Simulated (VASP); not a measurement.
# GaMo3 (Pm-3n) in VASP: further runs

Runs on GaMo3. Level: r2SCAN. Tasks: single point.

All numbers are computed with VASP 6.6.1; they aren't measurements. Logs are shortened: lines on timing, memory, paths and dates and some standing lists are left out, and cuts for length are marked.

## Step 1: The cell of the first run

It takes space group Pm-3n (No. 223, cubic). Conventional cell: a = 4.838 Å, b = 4.838 Å, c = 4.838 Å, α = 90.00°, β = 90.00°, γ = 90.00°. Ga (site symmetry m-3) has 12 Mo at 2.70 Å within 3.6 Å. Mo (site symmetry -4m2) has 10 Mo at 2.42 to 2.96 Å and 4 Ga at 2.70 Å within 3.2 Å.

## Step 2: Single point, r2SCAN

Input file POSCAR:

```
GaMo3
1.0
    4.8382271300      0.0000000000      0.0000000000
    0.0000000000      4.8382271300      0.0000000000
    0.0000000000      0.0000000000      4.8382271300
Ga Mo
2 6
Direct
    0.0000000000      0.0000000000      0.0000000000
    0.5000000000      0.5000000000      0.5000000000
    0.2500000000      0.0000000000      0.5000000000
    0.5000000000      0.7500000000      0.0000000000
    0.7500000000      0.0000000000      0.5000000000
    0.5000000000      0.2500000000      0.0000000000
    0.0000000000      0.5000000000      0.7500000000
    0.0000000000      0.5000000000      0.2500000000
```

Input file INCAR.step1:

```
  PREC = Accurate
  ENCUT = 520
  ISMEAR = -1
  SIGMA = 0.1
  LREAL = F
  LASPH = T
  NELM = 80
  NBANDS = 65
  GGA = PE
  ALGO = Normal
  EDIFF = 1E-4
  LWAVE = T
  LCHARG = F
```

Input file INCAR.step2:

```
  PREC = Accurate
  ENCUT = 520
  EDIFF = 1E-6
  ISMEAR = -1
  SIGMA = 0.1
  LREAL = F
  LASPH = T
  NELM = 80
  ALGO = Normal
  ISIF = 2
  LWAVE = F
  LCHARG = F
  METAGGA = R2SCAN
  LMIXTAU = T
  NBANDS = 65
  ISTART = 1
```

Input file KPOINTS:

```
Automatic mesh
0
Gamma
  7 7 7
```

Potentials or basis: VASP PAW PBE potentials, release 64 (Ga_d, Mo_sv).

The run is started by

```sh
$ cat potpaw_PBE.64/Ga_d/POTCAR potpaw_PBE.64/Mo_sv/POTCAR > POTCAR
$ cp INCAR.step1 INCAR
$ mpirun -np 1 vasp_std > vasp.out
$ cp INCAR.step2 INCAR
$ mpirun -np 1 vasp_std > vasp.out
```

OUTCAR:

```text
PREC = Accurate
   ENCUT = 520
   EDIFF = 1E-6
   ISMEAR = -1
   LREAL = F
   LASPH = T
   NELM = 80
   ISIF = 2
   METAGGA = R2SCAN
   ISTART = 1

 ion  position               nearest neighbor table
   1  0.000  0.000  0.000-   3 2.70   4 2.70   5 2.70   6 2.70   7 2.70   8 2.70   3 2.70   5 2.70
                             7 2.70   8 2.70   4 2.70   6 2.70
   2  0.500  0.500  0.500-   3 2.70   4 2.70   5 2.70   6 2.70   7 2.70   8 2.70   4 2.70   6 2.70
                             3 2.70   5 2.70   7 2.70   8 2.70
   3  0.250  0.000  0.500-   5 2.42   5 2.42   1 2.70   1 2.70   2 2.70   2 2.70   8 2.96   4 2.96
                             4 2.96   6 2.96   6 2.96   7 2.96   8 2.96   7 2.96
   4  0.500  0.750  0.000-   6 2.42   6 2.42   1 2.70   2 2.70   2 2.70   1 2.70   8 2.96   5 2.96
                             3 2.96   5 2.96   3 2.96   7 2.96   7 2.96   8 2.96
   5  0.750  0.000  0.500-   3 2.42   3 2.42   1 2.70   1 2.70   2 2.70   2 2.70   8 2.96   4 2.96
                             4 2.96   6 2.96   6 2.96   7 2.96   8 2.96   7 2.96
   6  0.500  0.250  0.000-   4 2.42   4 2.42   1 2.70   2 2.70   2 2.70   1 2.70   8 2.96   3 2.96
                             3 2.96   5 2.96   5 2.96   7 2.96   7 2.96   8 2.96
   7  0.000  0.500  0.750-   8 2.42   8 2.42   1 2.70   2 2.70   1 2.70   2 2.70   3 2.96   4 2.96
                             5 2.96   3 2.96   5 2.96   6 2.96   4 2.96   6 2.96
   8  0.000  0.500  0.250-   7 2.42   7 2.42   1 2.70   2 2.70   1 2.70   2 2.70   3 2.96   4 2.96
                             5 2.96   3 2.96   5 2.96   6 2.96   4 2.96   6 2.96

  LATTYP: Found a simple cubic cell.
 ALAT       =     4.8382271300

  Lattice vectors:

 A1 = (   4.8382271300,   0.0000000000,   0.0000000000)
 A2 = (   0.0000000000,   4.8382271300,   0.0000000000)
 A3 = (   0.0000000000,   0.0000000000,   4.8382271300)

Analysis of symmetry for initial positions (statically):
=====================================================================
 Subroutine PRICEL returns:
 Original cell was already a primitive cell.

 Routine SETGRP: Setting up the symmetry group for a
 simple cubic supercell.

 Subroutine GETGRP returns: Found 48 space group operations
 (whereof 24 operations were pure point group operations)
 out of a pool of 48 trial point group operations.

The static configuration has the point symmetry T_h .
 The point group associated with its full space group is O_h .

Analysis of symmetry for dynamics (positions and initial velocities):
=====================================================================
 Subroutine PRICEL returns:
 Original cell was already a primitive cell.

 Routine SETGRP: Setting up the symmetry group for a
 simple cubic supercell.

 Subroutine GETGRP returns: Found 48 space group operations
 (whereof 24 operations were pure point group operations)
 out of a pool of 48 trial point group operations.

The dynamic configuration has the point symmetry T_h .
 The point group associated with its full space group is O_h .

 Subroutine INISYM returns: Found 48 space group operations
 (whereof 24 operations are pure point group operations),
 and found     1 'primitive' translations

----------------------------------------------------------------------------------------

                                     Primitive cell

  volume of cell :     113.2554

  direct lattice vectors                    reciprocal lattice vectors
     4.838227130  0.000000000  0.000000000     0.206687279  0.000000000  0.000000000
     0.000000000  4.838227130  0.000000000     0.000000000  0.206687279  0.000000000
     0.000000000  0.000000000  4.838227130     0.000000000  0.000000000  0.206687279

  length of vectors
     4.838227130  4.838227130  4.838227130     0.206687279  0.206687279  0.206687279

  position of ions in fractional coordinates (direct lattice)
     0.000000000  0.000000000  0.000000000
     0.500000000  0.500000000  0.500000000
     0.250000000  0.000000000  0.500000000
     0.500000000  0.750000000  0.000000000
     0.750000000  0.000000000  0.500000000
     0.500000000  0.250000000  0.000000000
     0.000000000  0.500000000  0.750000000
     0.000000000  0.500000000  0.250000000

  ion indices of the primitive-cell ions
   primitive index   ion index
                 1           1
                 2           2
                 3           3
                 4           4
                 5           5
                 6           6
                 7           7
                 8           8

----------------------------------------------------------------------------------------

 KPOINTS: Automatic mesh

Automatic generation of k-mesh.
 Grid dimensions read from file:
 generate k-points for:    7    7    7

 Generating k-lattice:

  Cartesian coordinates                     Fractional coordinates (reciprocal lattice)
     0.029526754  0.000000000  0.000000000     0.142857143  0.000000000  0.000000000
     0.000000000  0.029526754  0.000000000     0.000000000  0.142857143  0.000000000
     0.000000000  0.000000000  0.029526754     0.000000000  0.000000000  0.142857143

  Length of vectors
     0.029526754  0.029526754  0.029526754

  Shift w.r.t. Gamma in fractional coordinates (k-lattice)
     0.000000000  0.000000000  0.000000000

 Subroutine IBZKPT returns following result:
 ===========================================

 Found     20 irreducible k-points:

 Following reciprocal coordinates:
            Coordinates               Weight
  0.000000  0.000000  0.000000      1.000000
  0.142857  0.000000  0.000000      6.000000
  0.285714  0.000000  0.000000      6.000000
  0.428571  0.000000  0.000000      6.000000
  0.142857  0.142857  0.000000     12.000000
  0.285714  0.142857  0.000000     24.000000
[... 12 lines left out ...]
  0.428571  0.428571  0.285714     24.000000
  0.428571  0.428571  0.428571      8.000000
   k-points           NKPTS =     20   k-points in BZ     NKDIM =     20   number of bands    NBANDS=     65
   number of dos      NEDOS =    301   number of ions     NIONS =      8
   total plane-waves  NPLWV =  46656
   dimension x,y,z NGX =    36 NGY =   36 NGZ =   36
   dimension x,y,z NGXF=    72 NGYF=   72 NGZF=   72
   ions per type =               2   6
   NGX,Y,Z   is equivalent  to a cutoff of  12.37, 12.37, 12.37 a.u.
   NGXF,Y,Z  is equivalent  to a cutoff of  24.74, 24.74, 24.74 a.u.
 SYSTEM =  unknown system
   PREC   = accura    normal or accurate (medium, high low for compatibility)
   ISTART =      1    job   : 0-new  1-cont  2-samecut
   ICHARG =      0    charge: 1-file 2-atom 10-const
   ISPIN  =      1    spin polarized calculation?
   LNONCOLLINEAR =      F non collinear calculations
   LSORBIT =      F    spin-orbit coupling
   LASPH  =      T    aspherical Exc in radial PAW
   ENCUT  =  520.0 eV  38.22 Ry    6.18 a.u.   9.00  9.00  9.00*2*pi/ulx,y,z
   NELM   =     80;   NELMIN=  2; NELMDL=  0     # of ELM steps
   EDIFF  = 0.1E-05   stopping-criterion for ELM
   LREAL  =      F    real-space projection
   EDIFFG = 0.1E-04   stopping-criterion for IOM
   NSW    =      0    number of steps for IOM
   IBRION =     -1    ionic relax: 0-MD 1-quasi-New 2-CG
   NFREE  =      0    steps in history (QN), initial steepest desc. (CG)
   ISIF   =      2    stress and relaxation
   ISYM   =      2    0-nonsym 1-usesym 2-fastsym
   POTIM  = 0.5000    time-step for ionic-motion
   TEBEG  =    0.0;   TEEND  =   0.0 temperature during run
   PSTRESS=    0.0 pullay stress
   NELECT =     110.0000    total number of electrons
   NUPDOWN=      -1.0000    fix difference up-down
   EMIN   =  10.00;   EMAX   =-10.00  energy-range for DOS
   EFERMI =   0.00;   METHOD = LEGACY
   ISMEAR =    -1;   SIGMA  =   0.10  broadening in eV -4-tet -1-fermi 0-gaus
   EFERMI_NEDOS =   21; number of points for ismear=-14 and -15
   IALGO  =     38    algorithm
   IMIX   =      4    mixing-type and parameters
     AMIX     =   0.40;   BMIX     =  1.00
     AMIX_MAG =   1.60;   BMIX_MAG =  1.00
  volume/ion in A,a.u.               =      14.16        95.54
  Fermi-wavevector in a.u.,A,eV,Ry     =   1.621261  3.063738 35.762719  2.628486
  Thomas-Fermi vector in A             =   2.715065
   LORBIT       =      0    0 simple, 1 ext, 2 COOP (PROOUT), +10 PAW based schemes
   METAGGA = R2SCAN    functional components
   LHFCALC =     F    Hartree Fock is set to
   AEXX    =    0.0000 exact exchange contribution
   IVDW    =     0    specifies the selected vdW correction
   LEPSILON=     F    determine dielectric tensor
   LRPA    =     F    only Hartree local field effects (RPA)
 non-spin polarized calculation
  energy-cutoff  :      520.00
  volume of cell :      113.26
 maximum number of plane-waves:      3076
 NGX is ok and might be reduce to    36
   NGX = 17   NGY = 17   NGZ = 17

 number of electron     110.0000035 magnetization

 Free energy of the ion-electron system (eV)
  ---------------------------------------------------
  ext. energy  EPLUGINS =         0.00000000
  ---------------------------------------------------
  free energy    TOTEN  =      -180.49994942 eV

  energy without entropy =     -180.39763055  energy(sigma->0) =     -180.44878999

 E-fermi :  12.4684     XC(G=0): -14.9469

 val. band max:       12.4678308021   @ k =   0.4286   0.4286   0.0000
 cond. band min:      12.4949207576   @ k =   0.2857   0.2857   0.1429
 fundamental gap:      0.0270899555
 Fermi energy:        12.4683762848

 k-point     1 :       0.0000    0.0000    0.0000
  band No.  band energies     occupation
      1     -50.5738      2.00000
      2     -50.4262      2.00000
      3     -50.4262      2.00000
      4     -50.0254      2.00000
      5     -50.0254      2.00000
      6     -50.0254      2.00000
[... 57 lines left out ...]
     64      15.8414      0.00000
     65      15.8424      0.00000

 k-point     2 :       0.1429    0.0000    0.0000
  band No.  band energies     occupation
      1     -50.5624      2.00000
      2     -50.4318      2.00000
      3     -50.4115      2.00000
      4     -50.0480      2.00000
      5     -50.0254      2.00000
      6     -50.0254      2.00000
[... 1281 lines left out ...]
     64      14.6021      0.00000
     65      14.7398      0.00000

------------------------ aborting loop because EDIFF is reached ----------------------------------------

  FORCE on cell =-STRESS in cart. coord.  units (eV):
  Direction    XX          YY          ZZ          XY          YZ          ZX
  --------------------------------------------------------------------------------------
  -------------------------------------------------------------------------------------
  Total       12.9671160     12.9671160     12.9671160     -0.0000000      0.0000000      0.0000000
  in kB      183.4404981    183.4404981    183.4404981     -0.0000000      0.0000000      0.0000000
  external PRESSURE =     183.4404981 kB  Pullay stress =       0.0000000 kB

 VOLUME and BASIS-vectors are now :
 -----------------------------------------------------------------------------
  energy-cutoff  :      520.00
  volume of cell :      113.26
      direct lattice vectors                 reciprocal lattice vectors
     4.838227130  0.000000000  0.000000000     0.206687279  0.000000000  0.000000000
     0.000000000  4.838227130  0.000000000     0.000000000  0.206687279  0.000000000
     0.000000000  0.000000000  4.838227130     0.000000000  0.000000000  0.206687279

 POSITION                                       TOTAL-FORCE (eV/Angst)
 -----------------------------------------------------------------------------------
      0.00000      0.00000      0.00000         0.000000     -0.000000      0.000000
      2.41911      2.41911      2.41911         0.000000     -0.000000      0.000000
      1.20956      0.00000      2.41911         0.000000      0.000000     -0.000000
      2.41911      3.62867      0.00000         0.000000      0.000000     -0.000000
      3.62867      0.00000      2.41911        -0.000000     -0.000000      0.000000
      2.41911      1.20956      0.00000        -0.000000     -0.000000      0.000000
      0.00000      2.41911      3.62867         0.000000     -0.000000      0.000000
      0.00000      2.41911      1.20956        -0.000000     -0.000000     -0.000000
 -----------------------------------------------------------------------------------
    total drift:                                0.000000      0.000000     -0.000000

  FREE ENERGIE OF THE ION-ELECTRON SYSTEM (eV)
  ---------------------------------------------------
  free  energy   TOTEN  =      -180.4999494154 eV

  energy  without entropy=     -180.3976305547  energy(sigma->0) =     -180.44878999
```

Wall time 11 min (1 thread of Intel Xeon 8259CL, shared host); peak memory 0.28 GiB.

What came out:

| Item | Value |
| --- | --- |
| Free energy | -180.4999 eV |
| Pressure | 18.3 GPa |
| Band gap on the k mesh | zero (bands 55 and 56 overlap by 2.43 eV) |

Levels at points of the mesh, in eV from the Fermi level:
```csv
k point,band 51,band 52,band 53,band 54,band 55,band 56,band 57,band 58
"(0.00, 0.00, 0.00)",-1.83,-1.83,-1.35,-1.35,1.68,1.68,1.68,2.86
```

Caveat: the cell stands under pressure; the PAW data sets were made with another functional, which shifts forces and pressure a little.

## Step 3: Single point, r2SCAN

This run uses another cell than the first one, of 14.46 Å³/atom.

POSCAR, as its differences from that of step 2:

```diff
@@ -2,5 +2,5 @@
 1.0
-    4.8382271300      0.0000000000      0.0000000000
-    0.0000000000      4.8382271300      0.0000000000
-    0.0000000000      0.0000000000      4.8382271300
+    4.8723002800      0.0000000000      0.0000000000
+    0.0000000000      4.8723002800      0.0000000000
+    0.0000000000      0.0000000000      4.8723002800
 Ga Mo
```

Input file INCAR.step1:

```
  PREC = Accurate
  ENCUT = 520
  ISMEAR = -1
  SIGMA = 0.1
  LREAL = False
  LASPH = True
  NELM = 100
  NBANDS = 65
  GGA = PE
  ALGO = Normal
  EDIFF = 1E-4
  LWAVE = True
  LCHARG = False
```

Input file INCAR.step2:

```
  PREC = Accurate
  ENCUT = 520
  EDIFF = 1E-6
  ISMEAR = -1
  SIGMA = 0.1
  LREAL = False
  LASPH = True
  NELM = 100
  ALGO = Normal
  ISIF = 2
  LWAVE = False
  LCHARG = False
  METAGGA = R2SCAN
  LMIXTAU = True
  NBANDS = 65
  ISTART = 1
```

KPOINTS is that of step 2.

Potentials or basis: VASP PAW PBE potentials, release 64 (Ga_d, Mo_sv).

The run is started by

```sh
$ cat potpaw_PBE.64/Ga_d/POTCAR potpaw_PBE.64/Mo_sv/POTCAR > POTCAR
$ cp INCAR.step1 INCAR
$ mpirun -np 1 vasp_std > vasp.out
$ cp INCAR.step2 INCAR
$ mpirun -np 1 vasp_std > vasp.out
```

Wall time 9.3 min (1 thread of Intel Xeon 8259CL, shared host); peak memory 0.29 GiB.

Results (log left out):

```
Free energy            : -180.7270 eV
Pressure               : 11.9 GPa
Band gap on the k mesh : zero (bands 55 and 56 overlap by 2.39 eV)
```

Levels at points of the mesh, in eV from the Fermi level:
```
           k point  band 50  band 51  band 52  band 53  band 54  band 55  band 56  band 57  band 58  band 59
(0.00, 0.00, 0.00)    -1.79    -1.79    -1.79    -1.32    -1.32     1.64     1.64     1.64     2.78     2.78
```

Caveat: the cell stands under pressure; the PAW data sets were made with another functional, which shifts forces and pressure a little.

(Part 1 of 2 ends here.)

The gap in the log of VASP goes by the Fermi energy; the results here count the filled bands.